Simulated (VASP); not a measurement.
# Zn3Ag (P-6m2) in VASP: further runs

Runs on Zn3Ag. Level: r2SCAN. Tasks: single point.

Program: VASP 6.6.1. These are calculated values, not measurements. Logs are shortened: lines on timing, memory, paths and dates and some standing lists are left out, and cuts for length are marked.

**1. The cell of the first run**

It takes space group P-6m2 (No. 187, hexagonal). Conventional cell: a = 2.902 Å, b = 2.902 Å, c = 8.708 Å, α = 90.00°, β = 90.00°, γ = 120.00°. Within 3.6 Å of Zn (site symmetry -6m2) lie 12 Zn at 2.71 to 2.90 Å. Zn (site symmetry 3m) has 9 Zn at 2.71 to 2.90 Å and 3 Ag at 2.79 Å within 3.6 Å. Ag (site symmetry -6m2) has 6 Zn at 2.79 Å and 6 Ag at 2.90 Å within 3.7 Å.

**2. Single point, r2SCAN (15.88 Å³/atom)**

File POSCAR:

```
Zn3Ag
1.0
    2.9023075519      0.0000000000      0.0000000000
   -1.4511537759      2.5134720695      0.0000000000
    0.0000000000      0.0000000000      8.7077472691
Zn Ag
3 1
Direct
    0.6666666667      0.3333333333      0.5000000000
    0.3333333333      0.6666666667      0.2556149420
    0.3333333333      0.6666666667      0.7443850580
    0.6666666667      0.3333333333      0.0000000000
```

File INCAR.step1:

```
SYSTEM = Zn3Ag
  ALGO = Normal
  EDIFF = 1E-4
  ENCUT = 520
  GGA = PE
  ISMEAR = 0
  LASPH = .TRUE.
  LCHARG = .FALSE.
  LREAL = .FALSE.
  LWAVE = .TRUE.
  NBANDS = 32
  NELM = 80
  PREC = Accurate
  SIGMA = 0.1
```

File INCAR.step2:

```
SYSTEM = Zn3Ag
  ALGO = Normal
  EDIFF = 1E-7
  ENCUT = 520
  ISIF = 2
  ISMEAR = 0
  ISTART = 1
  LASPH = .TRUE.
  LCHARG = .TRUE.
  LELF = .TRUE.
  LMIXTAU = .TRUE.
  LREAL = .FALSE.
  LVHAR = .TRUE.
  LWAVE = .FALSE.
  METAGGA = R2SCAN
  NBANDS = 32
  NELM = 80
  PREC = Accurate
  SIGMA = 0.1
```

File KPOINTS:

```
k-points
0
G
  18 18 6
  0 0 0
```

Potentials or basis: VASP PAW PBE potentials, release 64 (Zn, Ag).

Command:

```bash
> cat potpaw_PBE.64/Zn/POTCAR potpaw_PBE.64/Ag/POTCAR > POTCAR
> cp INCAR.step1 INCAR
> mpirun -np 1 vasp_std > vasp.out
> cp INCAR.step2 INCAR
> mpirun -np 1 vasp_std > vasp.out
```

OUTCAR:

```text
SYSTEM = Zn3Ag
   EDIFF = 1E-7
   ENCUT = 520
   ISIF = 2
   ISMEAR = 0
   ISTART = 1
   LASPH = .TRUE.
   LREAL = .FALSE.
   METAGGA = R2SCAN
   NELM = 80
   PREC = Accurate

 ion  position               nearest neighbor table
   1  0.667  0.333  0.500-   2 2.71   3 2.71   2 2.71   3 2.71   2 2.71   3 2.71
   2  0.333  0.667  0.256-   1 2.71   1 2.71   1 2.71   4 2.79   4 2.79   4 2.79
   3  0.333  0.667  0.744-   1 2.71   1 2.71   1 2.71   4 2.79   4 2.79   4 2.79
   4  0.667  0.333  0.000-   2 2.79   3 2.79   2 2.79   3 2.79   2 2.79   3 2.79

  LATTYP: Found a hexagonal cell.
 ALAT       =     2.9023075519
 C/A-ratio  =     3.0002841234

  Lattice vectors:

 A1 = (   2.9023075519,   0.0000000000,   0.0000000000)
 A2 = (  -1.4511537759,   2.5134720695,   0.0000000000)
 A3 = (   0.0000000000,   0.0000000000,   8.7077472691)

Analysis of symmetry for initial positions (statically):
=====================================================================
 Subroutine PRICEL returns:
 Original cell was already a primitive cell.

 Routine SETGRP: Setting up the symmetry group for a
 hexagonal supercell.

 Subroutine GETGRP returns: Found 12 space group operations
 (whereof 12 operations were pure point group operations)
 out of a pool of 24 trial point group operations.

The static configuration has the point symmetry D_3h.

Analysis of symmetry for dynamics (positions and initial velocities):
=====================================================================
 Subroutine PRICEL returns:
 Original cell was already a primitive cell.

 Routine SETGRP: Setting up the symmetry group for a
 hexagonal supercell.

 Subroutine GETGRP returns: Found 12 space group operations
 (whereof 12 operations were pure point group operations)
 out of a pool of 24 trial point group operations.

The dynamic configuration has the point symmetry D_3h.

 Subroutine INISYM returns: Found 12 space group operations
 (whereof 12 operations are pure point group operations),
 and found     1 'primitive' translations

----------------------------------------------------------------------------------------

                                     Primitive cell

  volume of cell :      63.5219

  direct lattice vectors                    reciprocal lattice vectors
     2.902307552  0.000000000  0.000000000     0.344553422  0.198928011  0.000000000
    -1.451153776  2.513472070  0.000000000     0.000000000  0.397856022  0.000000000
     0.000000000  0.000000000  8.707747269     0.000000000  0.000000000  0.114840265

  length of vectors
     2.902307552  2.902307552  8.707747269     0.397856022  0.397856022  0.114840265

  position of ions in fractional coordinates (direct lattice)
     0.666666667  0.333333333  0.500000000
     0.333333333  0.666666667  0.255614942
     0.333333333  0.666666667  0.744385058
     0.666666667  0.333333333  0.000000000

  ion indices of the primitive-cell ions
   primitive index   ion index
                 1           1
                 2           2
                 3           3
                 4           4

----------------------------------------------------------------------------------------

 KPOINTS: k-points

Automatic generation of k-mesh.
 Grid dimensions read from file:
 generate k-points for:   18   18    6

 Generating k-lattice:

  Cartesian coordinates                     Fractional coordinates (reciprocal lattice)
     0.019141857  0.011051556  0.000000000     0.055555556 -0.000000000  0.000000000
     0.000000000  0.022103112  0.000000000     0.000000000  0.055555556  0.000000000
     0.000000000  0.000000000  0.019140044     0.000000000  0.000000000  0.166666667

  Length of vectors
     0.022103112  0.022103112  0.019140044

  Shift w.r.t. Gamma in fractional coordinates (k-lattice)
     0.000000000  0.000000000  0.000000000

 Subroutine IBZKPT returns following result:
 ===========================================

 Found    148 irreducible k-points:

 Following reciprocal coordinates:
            Coordinates               Weight
  0.000000  0.000000  0.000000      1.000000
  0.055556  0.000000  0.000000      6.000000
  0.111111  0.000000  0.000000      6.000000
  0.166667 -0.000000  0.000000      6.000000
  0.222222 -0.000000  0.000000      6.000000
  0.277778  0.000000  0.000000      6.000000
[... 16 lines left out ...]
  0.333333  0.111111  0.000000     12.000000
  0.388889  0.111111  0.000000     12.000000
 [... further k-points ...]
   k-points           NKPTS =    148   k-points in BZ     NKDIM =    148   number of bands    NBANDS=     32
   number of dos      NEDOS =    301   number of ions     NIONS =      4
   total plane-waves  NPLWV =  40320
   dimension x,y,z NGX =    24 NGY =   24 NGZ =   70
   dimension x,y,z NGXF=    48 NGYF=   48 NGZF=  140
   ions per type =               3   1
   NGX,Y,Z   is equivalent  to a cutoff of  13.75, 13.75, 13.36 a.u.
   NGXF,Y,Z  is equivalent  to a cutoff of  27.49, 27.49, 26.73 a.u.
 SYSTEM =  Zn3Ag
   PREC   = accura    normal or accurate (medium, high low for compatibility)
   ISTART =      1    job   : 0-new  1-cont  2-samecut
   ICHARG =      0    charge: 1-file 2-atom 10-const
   ISPIN  =      1    spin polarized calculation?
   LNONCOLLINEAR =      F non collinear calculations
   LSORBIT =      F    spin-orbit coupling
   LASPH  =      T    aspherical Exc in radial PAW
   ENCUT  =  520.0 eV  38.22 Ry    6.18 a.u.   5.40  5.40 16.19*2*pi/ulx,y,z
   NELM   =     80;   NELMIN=  2; NELMDL=  0     # of ELM steps
   EDIFF  = 0.1E-06   stopping-criterion for ELM
   LREAL  =      F    real-space projection
   EDIFFG = 0.1E-05   stopping-criterion for IOM
   NSW    =      0    number of steps for IOM
   IBRION =     -1    ionic relax: 0-MD 1-quasi-New 2-CG
   NFREE  =      0    steps in history (QN), initial steepest desc. (CG)
   ISIF   =      2    stress and relaxation
   ISYM   =      2    0-nonsym 1-usesym 2-fastsym
   POTIM  = 0.5000    time-step for ionic-motion
   TEBEG  =    0.0;   TEEND  =   0.0 temperature during run
   PSTRESS=    0.0 pullay stress
   NELECT =      47.0000    total number of electrons
   NUPDOWN=      -1.0000    fix difference up-down
   EMIN   =  10.00;   EMAX   =-10.00  energy-range for DOS
   EFERMI =   0.00;   METHOD = LEGACY
   ISMEAR =     0;   SIGMA  =   0.10  broadening in eV -4-tet -1-fermi 0-gaus
   EFERMI_NEDOS =   21; number of points for ismear=-14 and -15
   IALGO  =     38    algorithm
   IMIX   =      4    mixing-type and parameters
     AMIX     =   0.40;   BMIX     =  1.00
     AMIX_MAG =   1.60;   BMIX_MAG =  1.00
  volume/ion in A,a.u.               =      15.88       107.17
  Fermi-wavevector in a.u.,A,eV,Ry     =   1.480698  2.798113 29.830299  2.192465
  Thomas-Fermi vector in A             =   2.594700
   LORBIT       =      0    0 simple, 1 ext, 2 COOP (PROOUT), +10 PAW based schemes
   METAGGA = R2SCAN    functional components
   LHFCALC =     F    Hartree Fock is set to
   AEXX    =    0.0000 exact exchange contribution
   IVDW    =     0    specifies the selected vdW correction
   LEPSILON=     F    determine dielectric tensor
   LRPA    =     F    only Hartree local field effects (RPA)
 non-spin polarized calculation
 Gauss-broadening in eV      SIGMA  =   0.10
  energy-cutoff  :      520.00
  volume of cell :       63.52
 maximum number of plane-waves:      1761
 NGX is ok and might be reduce to    24
   NGX = 11   NGY = 11   NGZ = 33

 number of electron      47.0000035 magnetization

 Free energy of the ion-electron system (eV)
  ---------------------------------------------------
  ext. energy  EPLUGINS =         0.00000000
  ---------------------------------------------------
  free energy    TOTEN  =       -48.09479416 eV

  energy without entropy =      -48.08988025  energy(sigma->0) =      -48.09233720

 E-fermi :   4.3150     XC(G=0): -12.6821

 val. band max:        4.3009591019   @ k =   0.2222   0.2222   0.5000
 cond. band min:       4.3174559409   @ k =   0.3333   0.1667   0.0000
 fundamental gap:      0.0164968390
 Fermi energy:         4.3149867765

 k-point     1 :       0.0000    0.0000    0.0000
  band No.  band energies     occupation
      1      -5.9022      2.00000
      2      -4.2002      2.00000
      3      -4.1624      2.00000
      4      -3.5568      2.00000
      5      -3.5567      2.00000
      6      -3.5499      2.00000
[... 24 lines left out ...]
     31      19.8758      0.00000
     32      20.2922      0.00000

 k-point     2 :       0.0556    0.0000    0.0000
  band No.  band energies     occupation
      1      -5.8238      2.00000
      2      -4.1481      2.00000
      3      -4.1367      2.00000
      4      -3.5873      2.00000
      5      -3.5437      2.00000
      6      -3.5396      2.00000
[... 24 lines left out ...]
     31      19.4784      0.00000
     32      19.5085      0.00000

 k-point     3 :       0.1111    0.0000    0.0000
  band No.  band energies     occupation
      1      -5.5919      2.00000
      2      -4.0693      2.00000
      3      -4.0085      2.00000
      4      -3.6249      2.00000
      5      -3.5870      2.00000
      6      -3.5063      2.00000
[... 24 lines left out ...]
     31      18.3354      0.00000
     32      18.6509      0.00000

 k-point     4 :       0.1667   -0.0000    0.0000
  band No.  band energies     occupation
      1      -5.2207      2.00000
      2      -3.9887      2.00000
      3      -3.8544      2.00000
      4      -3.6672      2.00000
      5      -3.6311      2.00000
      6      -3.4898      2.00000
[... 654 lines left out ...]
     31      14.3276      0.00000
     32      15.8141      0.00000

 k-point    23 :       0.3333    0.1111    0.0000
  band No.  band energies     occupation
      1      -4.0322      2.00000
      2      -3.9980      2.00000
      3      -3.9513      2.00000
      4      -3.7321      2.00000
      5      -3.7273      2.00000
      6      -3.6382      2.00000
[... 24 lines left out ...]
     31      13.8705      0.00000
     32      14.2522      0.00000

 k-point    24 :       0.3889    0.1111    0.0000
  band No.  band energies     occupation
      1      -4.0428      2.00000
      2      -4.0321      2.00000
      3      -3.9778      2.00000
      4      -3.7610      2.00000
      5      -3.7364      2.00000
      6      -3.6588      2.00000
[... 24 lines left out ...]
     31      12.9293      0.00000
     32      12.9640      0.00000

 [... further k-points ...]

------------------------ aborting loop because EDIFF is reached ----------------------------------------

  FORCE on cell =-STRESS in cart. coord.  units (eV):
  Direction    XX          YY          ZZ          XY          YZ          ZX
  --------------------------------------------------------------------------------------
  -------------------------------------------------------------------------------------
  Total       -1.8037058     -1.8037058     -1.7596407     -0.0000000      0.0000000      0.0000000
  in kB      -45.4938789    -45.4938789    -44.3824495     -0.0000000      0.0000000      0.0000000
  external PRESSURE =     -45.1234024 kB  Pullay stress =       0.0000000 kB

 VOLUME and BASIS-vectors are now :
 -----------------------------------------------------------------------------
  energy-cutoff  :      520.00
  volume of cell :       63.52
      direct lattice vectors                 reciprocal lattice vectors
     2.902307552  0.000000000  0.000000000     0.344553422  0.198928011  0.000000000
    -1.451153776  2.513472070  0.000000000     0.000000000  0.397856022  0.000000000
     0.000000000  0.000000000  8.707747269     0.000000000  0.000000000  0.114840265

 POSITION                                       TOTAL-FORCE (eV/Angst)
 -----------------------------------------------------------------------------------
      1.45115      0.83782      4.35387         0.000000      0.000000      0.000000
     -0.00000      1.67565      2.22583         0.000000     -0.000000     -0.004864
     -0.00000      1.67565      6.48192        -0.000000     -0.000000      0.004864
      1.45115      0.83782      0.00000        -0.000000      0.000000      0.000000
 -----------------------------------------------------------------------------------
    total drift:                                0.000005     -0.000003      0.000000

  FREE ENERGIE OF THE ION-ELECTRON SYSTEM (eV)
  ---------------------------------------------------
  free  energy   TOTEN  =       -48.0947941551 eV

  energy  without entropy=      -48.0898802540  energy(sigma->0) =      -48.09233720
```

Run time: 12 min. Hardware: 1 thread of Intel Xeon Platinum 8488C (Sapphire Rapids), shared host; peak memory 0.39 GiB.

What came out:

```yaml
Free_energy: -48.0948 eV
Pressure: -4.5 GPa
Largest_force: 0.005 eV/Å
Band_gap_on_the_k_mesh: zero (an odd number of electrons rules out a gap without spin polarisation)
```

Forces on the atoms (eV/Å):
```
Zn   0.000  0.000  0.000
Zn   0.000  0.000 -0.005
Zn   0.000  0.000  0.005
Ag   0.000  0.000  0.000
```

Caveat: the cell stands under tension; the PAW data sets were made with another functional, which shifts forces and pressure a little.

**3. Single point, r2SCAN**

This run uses another cell than the first one, of 15.02 Å³/atom.

File POSCAR:

```
Zn3Ag
1.0
    2.8470090780      0.0000000000      0.0000000000
   -1.4235045390      2.4655821864      0.0000000000
    0.0000000000      0.0000000000      8.5584124300
Zn Ag
3 1
Direct
    0.6666666700      0.3333333300      0.5000000000
    0.3333333300      0.6666666700      0.2567962400
    0.3333333300      0.6666666700      0.7432037600
    0.6666666700      0.3333333300      0.0000000000
```

File INCAR.step1:

```
  PREC = Accurate
  ENCUT = 520
  ISMEAR = 0
  SIGMA = 0.1
  LREAL = False
  LASPH = True
  NELM = 60
  NBANDS = 32
  GGA = PE
  ALGO = Normal
  EDIFF = 1E-4
  LWAVE = True
  LCHARG = False
```

File INCAR.step2:

```
  PREC = Accurate
  ENCUT = 520
  EDIFF = 1E-6
  ISMEAR = 0
  SIGMA = 0.1
  LREAL = False
  LASPH = True
  NELM = 60
  ALGO = Normal
  ISIF = 2
  LWAVE = False
  LCHARG = False
  METAGGA = R2SCAN
  LMIXTAU = True
  NBANDS = 32
  ISTART = 1
```

File KPOINTS:

```
regular mesh
0
Gamma
  9 9 2
```

Potentials or basis: VASP PAW PBE potentials, release 64 (Zn, Ag).

Command:

```bash
> cat potpaw_PBE.64/Zn/POTCAR potpaw_PBE.64/Ag/POTCAR > POTCAR
> cp INCAR.step1 INCAR
> mpirun -np 1 vasp_std > vasp.out
> cp INCAR.step2 INCAR
> mpirun -np 1 vasp_std > vasp.out
```

Run time: 59 s. Hardware: 1 thread of Intel Xeon 6975P-C (Granite Rapids), shared host; peak memory 0.21 GiB.

The run converged. Its results:

* Free energy: -48.1012 eV
* Pressure: -0.1 GPa
* Largest force: 0.074 eV/Å
* Band gap on the k mesh: zero (an odd number of electrons rules out a gap without spin polarisation)

Forces on the atoms (eV/Å):
```
Zn   0.000  0.000  0.000
Zn   0.000  0.000  0.074
Zn   0.000  0.000 -0.074
Ag   0.000  0.000  0.000
```

Stress tensor (GPa, compression positive):
```
-0.30  0.00  0.00
 0.00 -0.30  0.00
 0.00  0.00  0.32
```

Levels at points of the mesh, in eV from the Fermi level:
| k point | band 21 | band 22 | band 23 | band 24 | band 25 | band 26 | band 27 | band 28 |
| --- | --- | --- | --- | --- | --- | --- | --- | --- |
| (0.00, 0.00, 0.00) | -5.46 | -4.43 | -4.43 | -1.89 | 1.45 | 10.63 | 11.50 | 14.76 |
| (0.00, 0.00, 0.50) | -4.86 | -4.43 | -4.43 | -4.29 | 4.80 | 5.64 | 14.85 | 14.85 |

Caveat: the k points lie up to 0.37 Å⁻¹ apart, too coarse for converged energies and pressures of a metal; the PAW data sets were made with another functional, which shifts forces and pressure a little.

(Continued in part 2 of 2.)

The gap in the log of VASP goes by the Fermi energy; the results here count the filled bands.